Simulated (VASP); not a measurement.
# TiTc in VASP: further runs, part 2 of 2

VASP 6.6.1.

### 3 Single point, PBEsol

Contents of INCAR:

```
ALGO     = Normal         # electronic algorithm
EDIFF    = 1E-6           # SCF threshold, eV
ENCUT    = 520            # plane-wave cutoff, eV
GGA      = PS             # functional
ISIF     = 2              # what is computed and relaxed
ISMEAR   = -1             # smearing method
LASPH    = T              # aspherical terms in the spheres
LCHARG   = F              # write CHGCAR
LREAL    = F              # projectors in reciprocal space
LWAVE    = F              # write WAVECAR
NBANDS   = 20             # bands
NELM     = 60             # most SCF steps
PREC     = Accurate       # precision mode
SIGMA    = 0.05           # smearing width, eV
```

Contents of KPOINTS:

```
k-points
0
Gamma
  5 5 5
```

Contents of POSCAR:

```
TiTc
1.0
    3.1100000000      0.0000000000      0.0000000000
    0.0000000000      3.1100000000      0.0000000000
    0.0000000000      0.0000000000      3.1100000000
Ti Tc
1 1
Direct
    0.5000000000      0.5000000000      0.5000000000
    0.0000000000      0.0000000000      0.0100000000
```

Potentials or basis: VASP PAW PBE potentials, release 64 (Ti_sv, Tc_pv).

The run is started by

```console
cat potpaw_PBE.64/Ti_sv/POTCAR potpaw_PBE.64/Tc_pv/POTCAR > POTCAR
mpirun -np 1 vasp_std > vasp.out
```

OUTCAR:

```text
EDIFF = 1E-6
   ENCUT = 520
   GGA = PS
   ISIF = 2
   ISMEAR = -1
   LASPH = T
   LREAL = F
   NELM = 60
   PREC = Accurate

 ion  position               nearest neighbor table
   1  0.500  0.500  0.500-   2 2.68   2 2.68   2 2.68   2 2.68   2 2.71   2 2.71   2 2.71   2 2.71

   2  0.000  0.000  0.010-   1 2.68   1 2.68   1 2.68   1 2.68   1 2.71   1 2.71   1 2.71   1 2.71

  LATTYP: Found a simple cubic cell.
 ALAT       =     3.1100000000

  Lattice vectors:

 A1 = (   3.1100000000,   0.0000000000,   0.0000000000)
 A2 = (   0.0000000000,   3.1100000000,   0.0000000000)
 A3 = (   0.0000000000,   0.0000000000,   3.1100000000)

Analysis of symmetry for initial positions (statically):
=====================================================================
 Subroutine PRICEL returns:
 Original cell was already a primitive cell.

 Routine SETGRP: Setting up the symmetry group for a
 simple cubic supercell.

 Subroutine GETGRP returns: Found  8 space group operations
 (whereof  8 operations were pure point group operations)
 out of a pool of 48 trial point group operations.

The static configuration has the point symmetry C_4v.

Analysis of symmetry for dynamics (positions and initial velocities):
=====================================================================
 Subroutine PRICEL returns:
 Original cell was already a primitive cell.

 Routine SETGRP: Setting up the symmetry group for a
 simple cubic supercell.

 Subroutine GETGRP returns: Found  8 space group operations
 (whereof  8 operations were pure point group operations)
 out of a pool of 48 trial point group operations.

The dynamic configuration has the point symmetry C_4v.

 Subroutine INISYM returns: Found  8 space group operations
 (whereof  8 operations are pure point group operations),
 and found     1 'primitive' translations

----------------------------------------------------------------------------------------

                                     Primitive cell

  volume of cell :      30.0802

  direct lattice vectors                    reciprocal lattice vectors
     3.110000000  0.000000000  0.000000000     0.321543408  0.000000000  0.000000000
     0.000000000  3.110000000  0.000000000     0.000000000  0.321543408  0.000000000
     0.000000000  0.000000000  3.110000000     0.000000000  0.000000000  0.321543408

  length of vectors
     3.110000000  3.110000000  3.110000000     0.321543408  0.321543408  0.321543408

  position of ions in fractional coordinates (direct lattice)
     0.500000000  0.500000000  0.500000000
     0.000000000  0.000000000  0.010000000

  ion indices of the primitive-cell ions
   primitive index   ion index
                 1           1
                 2           2

----------------------------------------------------------------------------------------

 KPOINTS: k-points

Automatic generation of k-mesh.
 Grid dimensions read from file:
 generate k-points for:    5    5    5

 Generating k-lattice:

  Cartesian coordinates                     Fractional coordinates (reciprocal lattice)
     0.064308682  0.000000000  0.000000000     0.200000000  0.000000000  0.000000000
     0.000000000  0.064308682  0.000000000     0.000000000  0.200000000  0.000000000
     0.000000000  0.000000000  0.064308682     0.000000000  0.000000000  0.200000000

  Length of vectors
     0.064308682  0.064308682  0.064308682

  Shift w.r.t. Gamma in fractional coordinates (k-lattice)
     0.000000000  0.000000000  0.000000000

 Subroutine IBZKPT returns following result:
 ===========================================

 Found     18 irreducible k-points:

 Following reciprocal coordinates:
            Coordinates               Weight
  0.000000  0.000000  0.000000      1.000000
  0.200000  0.000000  0.000000      4.000000
  0.000000  0.000000  0.200000      2.000000
  0.400000  0.000000  0.000000      4.000000
  0.000000  0.000000  0.400000      2.000000
  0.200000  0.200000  0.000000      4.000000
[... 10 lines left out ...]
  0.200000  0.400000  0.400000     16.000000
  0.400000  0.400000  0.400000      8.000000
   k-points           NKPTS =     18   k-points in BZ     NKDIM =     18   number of bands    NBANDS=     20
   number of dos      NEDOS =    301   number of ions     NIONS =      2
   total plane-waves  NPLWV =  13824
   dimension x,y,z NGX =    24 NGY =   24 NGZ =   24
   dimension x,y,z NGXF=    48 NGYF=   48 NGZF=   48
   ions per type =               1   1
   NGX,Y,Z   is equivalent  to a cutoff of  12.83, 12.83, 12.83 a.u.
   NGXF,Y,Z  is equivalent  to a cutoff of  25.66, 25.66, 25.66 a.u.
 SYSTEM =  unknown system
   PREC   = accura    normal or accurate (medium, high low for compatibility)
   ISTART =      0    job   : 0-new  1-cont  2-samecut
   ICHARG =      2    charge: 1-file 2-atom 10-const
   ISPIN  =      1    spin polarized calculation?
   LNONCOLLINEAR =      F non collinear calculations
   LSORBIT =      F    spin-orbit coupling
   LASPH  =      T    aspherical Exc in radial PAW
   ENCUT  =  520.0 eV  38.22 Ry    6.18 a.u.   5.78  5.78  5.78*2*pi/ulx,y,z
   NELM   =     60;   NELMIN=  2; NELMDL= -5     # of ELM steps
   EDIFF  = 0.1E-05   stopping-criterion for ELM
   LREAL  =      F    real-space projection
   EDIFFG = 0.1E-04   stopping-criterion for IOM
   NSW    =      0    number of steps for IOM
   IBRION =     -1    ionic relax: 0-MD 1-quasi-New 2-CG
   NFREE  =      0    steps in history (QN), initial steepest desc. (CG)
   ISIF   =      2    stress and relaxation
   ISYM   =      2    0-nonsym 1-usesym 2-fastsym
   POTIM  = 0.5000    time-step for ionic-motion
   TEBEG  =    0.0;   TEEND  =   0.0 temperature during run
   PSTRESS=    0.0 pullay stress
   NELECT =      25.0000    total number of electrons
   NUPDOWN=      -1.0000    fix difference up-down
   EMIN   =  10.00;   EMAX   =-10.00  energy-range for DOS
   EFERMI =   0.00;   METHOD = LEGACY
   ISMEAR =    -1;   SIGMA  =   0.05  broadening in eV -4-tet -1-fermi 0-gaus
   EFERMI_NEDOS =   21; number of points for ismear=-14 and -15
   IALGO  =     38    algorithm
   IMIX   =      4    mixing-type and parameters
     AMIX     =   0.40;   BMIX     =  1.00
     AMIX_MAG =   1.60;   BMIX_MAG =  1.00
  volume/ion in A,a.u.               =      15.04       101.50
  Fermi-wavevector in a.u.,A,eV,Ry     =   1.539198  2.908662 32.233970  2.369130
  Thomas-Fermi vector in A             =   2.645460
   LORBIT       =      0    0 simple, 1 ext, 2 COOP (PROOUT), +10 PAW based schemes
   GGA     = PS    functional components
   LHFCALC =     F    Hartree Fock is set to
   AEXX    =    0.0000 exact exchange contribution
   IVDW    =     0    specifies the selected vdW correction
   LEPSILON=     F    determine dielectric tensor
   LRPA    =     F    only Hartree local field effects (RPA)
 non-spin polarized calculation
  energy-cutoff  :      520.00
  volume of cell :       30.08
 maximum number of plane-waves:       816
 NGX is ok and might be reduce to    24
   NGX = 11   NGY = 11   NGZ = 11

 number of electron      24.9999998 magnetization

 Free energy of the ion-electron system (eV)
  ---------------------------------------------------
  ext. energy  EPLUGINS =         0.00000000
  ---------------------------------------------------
  free energy    TOTEN  =       -20.45968326 eV

  energy without entropy =      -20.43596029  energy(sigma->0) =      -20.44782178

 E-fermi :  10.2876     XC(G=0): -12.9994

 val. band max:       10.2818154241   @ k =   0.2000   0.4000   0.4000
 cond. band min:      10.4213856879   @ k =   0.0000   0.0000   0.2000
 fundamental gap:      0.1395702638
 Fermi energy:        10.2875784448

 k-point     1 :       0.0000    0.0000    0.0000
  band No.  band energies     occupation
      1     -45.6925      2.00000
      2     -27.6859      2.00000
      3     -27.6859      2.00000
      4     -27.6858      2.00000
      5     -21.9280      2.00000
      6     -21.9279      2.00000
[... 12 lines left out ...]
     19      20.1129      0.00000
     20      20.1132      0.00000
[... 369 lines left out ...]
 k-point    18 :       0.4000    0.4000    0.4000
  band No.  band energies     occupation
      1     -45.6415      2.00000
      2     -27.8242      2.00000
      3     -27.8164      2.00000
      4     -27.8162      2.00000
      5     -22.1050      2.00000
      6     -22.1047      2.00000
[... 12 lines left out ...]
     19      20.3218      0.00000
     20      20.3243      0.00000

------------------------ aborting loop because EDIFF is reached ----------------------------------------

  FORCE on cell =-STRESS in cart. coord.  units (eV):
  Direction    XX          YY          ZZ          XY          YZ          ZX
  --------------------------------------------------------------------------------------
  -------------------------------------------------------------------------------------
  Total       -1.4459300     -1.4459300     -1.4761292      0.0000000      0.0000000     -0.0000000
  in kB      -77.0152414    -77.0152414    -78.6237546      0.0000000      0.0000000     -0.0000000
  external PRESSURE =     -77.5514125 kB  Pullay stress =       0.0000000 kB

 VOLUME and BASIS-vectors are now :
 -----------------------------------------------------------------------------
  energy-cutoff  :      520.00
  volume of cell :       30.08
      direct lattice vectors                 reciprocal lattice vectors
     3.110000000  0.000000000  0.000000000     0.321543408  0.000000000  0.000000000
     0.000000000  3.110000000  0.000000000     0.000000000  0.321543408  0.000000000
     0.000000000  0.000000000  3.110000000     0.000000000  0.000000000  0.321543408

 POSITION                                       TOTAL-FORCE (eV/Angst)
 -----------------------------------------------------------------------------------
      1.55500      1.55500      1.55500         0.000000     -0.000000      0.211806
      0.00000      0.00000      0.03110         0.000000      0.000000     -0.211806
 -----------------------------------------------------------------------------------
    total drift:                                0.000000      0.000000      0.000096

  FREE ENERGIE OF THE ION-ELECTRON SYSTEM (eV)
  ---------------------------------------------------
  free  energy   TOTEN  =       -20.4596832591 eV

  energy  without entropy=      -20.4359602943  energy(sigma->0) =      -20.44782178
```

Run time: 13 s. Hardware: 1 thread of Intel Xeon 8259CL, shared host; peak memory 0.14 GiB.

What came out:

```
Free energy            : -20.4597 eV
Pressure               : -7.8 GPa
Largest force          : 0.212 eV/Å
Band gap on the k mesh : zero (an odd number of electrons rules out a gap without spin polarisation)
```

Forces in eV/Å, atoms in the order of the input:
```
Ti   0.000  0.000  0.212
Tc   0.000  0.000 -0.212
```

Caveat: the k points lie up to 0.40 Å⁻¹ apart, too coarse for converged energies and pressures of a metal; the PAW data sets were made with another functional, which shifts forces and pressure a little.

### 4 Single point, PBEsol

Contents of INCAR:

```
  ALGO = Normal
  EDIFF = 1E-7
  ENCUT = 520
  GGA = PS
  ISIF = 2
  ISMEAR = -1
  LASPH = True
  LCHARG = False
  LREAL = False
  LWAVE = False
  NBANDS = 20
  NELM = 60
  PREC = Accurate
  SIGMA = 0.05
```

KPOINTS is that of step 3.

Edit POSCAR of step 3 so:

```diff
@@ -9,2 +9,2 @@
     0.5000000000      0.5000000000      0.5000000000
-    0.0000000000      0.0000000000      0.0100000000
+    0.0000000000      0.0000000000      0.0200000000
```

The run is started by

```console
cat potpaw_PBE.64/Ti_sv/POTCAR potpaw_PBE.64/Tc_pv/POTCAR > POTCAR
mpirun -np 1 vasp_std > vasp.out
```

It took 13 s on 1 thread of Intel Xeon 8259CL, shared host; peak memory 0.14 GiB.

The run converged. Its results:

```
Free energy            : -20.4496 eV
Pressure               : -7.6 GPa
Largest force          : 0.438 eV/Å
Band gap on the k mesh : zero (an odd number of electrons rules out a gap without spin polarisation)
```

Forces on the atoms (eV/Å):
```
Ti   0.000  0.000  0.438
Tc   0.000  0.000 -0.438
```

Stress tensor (GPa, compression positive):
```
-7.42  0.00  0.00
 0.00 -7.42  0.00
 0.00  0.00 -8.00
```

Levels at points of the mesh, in eV from the Fermi level:
| k point | band 10 | band 11 | band 12 | band 13 | band 14 | band 15 | band 16 | band 17 |
| --- | --- | --- | --- | --- | --- | --- | --- | --- |
| (0.00, 0.00, 0.00) | -3.87 | -0.17 | -0.15 | -0.15 | 2.58 | 2.63 | 4.30 | 4.30 |

Caveat: the k points lie up to 0.40 Å⁻¹ apart, too coarse for converged energies and pressures of a metal; the PAW data sets were made with another functional, which shifts forces and pressure a little.

### 5 Single point, PBEsol

Contents of INCAR:

```
PREC     = Accurate       # precision mode
ENCUT    = 520            # plane-wave cutoff, eV
EDIFF    = 1E-7           # SCF threshold, eV
ISMEAR   = -1             # smearing method
SIGMA    = 0.05           # smearing width, eV
LREAL    = False          # projectors in reciprocal space
LASPH    = True           # aspherical terms in the spheres
NELM     = 60             # most SCF steps
ALGO     = Normal         # electronic algorithm
ISIF     = 2              # what is computed and relaxed
LWAVE    = False          # write WAVECAR
LCHARG   = True           # write CHGCAR
GGA      = PS             # functional
LELF     = True           # ELF
LVHAR    = True         
NBANDS   = 20             # bands
```

Contents of KPOINTS:

```
Automatic mesh
0
Gamma
  5 5 5
```

Edit POSCAR of step 4 so:

```diff
@@ -9,2 +9,2 @@
     0.5000000000      0.5000000000      0.5000000000
-    0.0000000000      0.0000000000      0.0200000000
+    0.0000000000      0.0000000000      0.0300000000
```

The run is started by

```console
cat potpaw_PBE.64/Ti_sv/POTCAR potpaw_PBE.64/Tc_pv/POTCAR > POTCAR
mpirun -np 1 vasp_std > vasp.out
```

Wall time 14 s (1 thread of Intel Xeon 8259CL, shared host); peak memory 0.14 GiB.

The run converged. Its results:

```
Free energy            : -20.4323 eV
Pressure               : -7.4 GPa
Largest force          : 0.678 eV/Å
Band gap on the k mesh : zero (an odd number of electrons rules out a gap without spin polarisation)
```

Forces on the atoms (eV/Å):
```
Ti   0.000  0.000  0.678
Tc   0.000  0.000 -0.678
```

Stress tensor (GPa, compression positive):
```
-6.99  0.00  0.00
 0.00 -6.99  0.00
 0.00  0.00 -8.15
```

Levels at points of the mesh, in eV from the Fermi level:
```csv
k point,band 10,band 11,band 12,band 13,band 14,band 15
"(0.00, 0.00, 0.00)",-3.86,-0.19,-0.14,-0.14,2.54,2.64
```

Caveat: the k points lie up to 0.40 Å⁻¹ apart, too coarse for converged energies and pressures of a metal; the PAW data sets were made with another functional, which shifts forces and pressure a little.

### 6 Single point, PBEsol

Contents of INCAR:

```
SYSTEM = TiTc
  ALGO = Normal
  EDIFF = 1E-7
  ENCUT = 520
  GGA = PS
  ISIF = 2
  ISMEAR = -1
  LASPH = .True.
  LCHARG = .True.
  LELF = .True.
  LREAL = .False.
  LVHAR = .True.
  LWAVE = .False.
  NBANDS = 20
  NELM = 80
  PREC = Accurate
  SIGMA = 0.05
```

Contents of KPOINTS:

```
k-points
0
Gamma
  5 5 5
  0 0 0
```

Edit POSCAR of step 5 so:

```diff
@@ -9,2 +9,2 @@
     0.5000000000      0.5000000000      0.5000000000
-    0.0000000000      0.0000000000      0.0300000000
+    0.0000000000      0.0000000000      0.0400000000
```

Potentials or basis: VASP PAW PBE potentials, release 64 (Ti_sv, Tc_pv).

The run is started by

```console
cat potpaw_PBE.64/Ti_sv/POTCAR potpaw_PBE.64/Tc_pv/POTCAR > POTCAR
mpirun -np 1 vasp_std > vasp.out
```

Run time: 12 s. Hardware: 1 thread of Intel Xeon 8259CL, shared host; peak memory 0.14 GiB.

The run converged. Its results:

```
Free energy            : -20.4074 eV
Pressure               : -7.0 GPa
Largest force          : 0.924 eV/Å
Band gap on the k mesh : zero (an odd number of electrons rules out a gap without spin polarisation)
```

Forces in eV/Å, atoms in the order of the input:
```
Ti   0.000  0.000  0.924
Tc   0.000  0.000 -0.924
```

Stress tensor (GPa, compression positive):
```
-6.37  0.00  0.00
 0.00 -6.37  0.00
 0.00  0.00 -8.26
```

Levels at points of the mesh, in eV from the Fermi level:
```
           k point  band 10  band 11  band 12  band 13  band 14  band 15
(0.00, 0.00, 0.00)    -3.84    -0.22    -0.13    -0.13     2.49     2.66
```

Caveat: the k points lie up to 0.40 Å⁻¹ apart, too coarse for converged energies and pressures of a metal; the PAW data sets were made with another functional, which shifts forces and pressure a little.

### 7 The runs side by side

| cell | gap on the mesh (eV) | pressure (GPa) | largest force (eV/Å) |
| --- | --- | --- | --- |
| as given, atomic positions A | none | -7.8 | - |
| as given, atomic positions B | none | -7.8 | 0.21 |
| as given, atomic positions C | none | -7.6 | 0.44 |
| as given, atomic positions D | none | -7.4 | 0.68 |
| as given, atomic positions E | none | -7.0 | 0.92 |

Alike in all rows: task single point; level PBEsol; potentials or basis VASP PAW PBE potentials, release 64 (Ti_sv, Tc_pv); no spin polarisation; k mesh 5 × 5 × 5; cutoff (eV) 520; smearing fermi-dirac 0.05 eV.

Caveats: all runs use coarse meshes; the PAW data sets were made with another functional, which shifts forces and pressure a little.

Absolute energies hang on the potentials; compare differences alone.
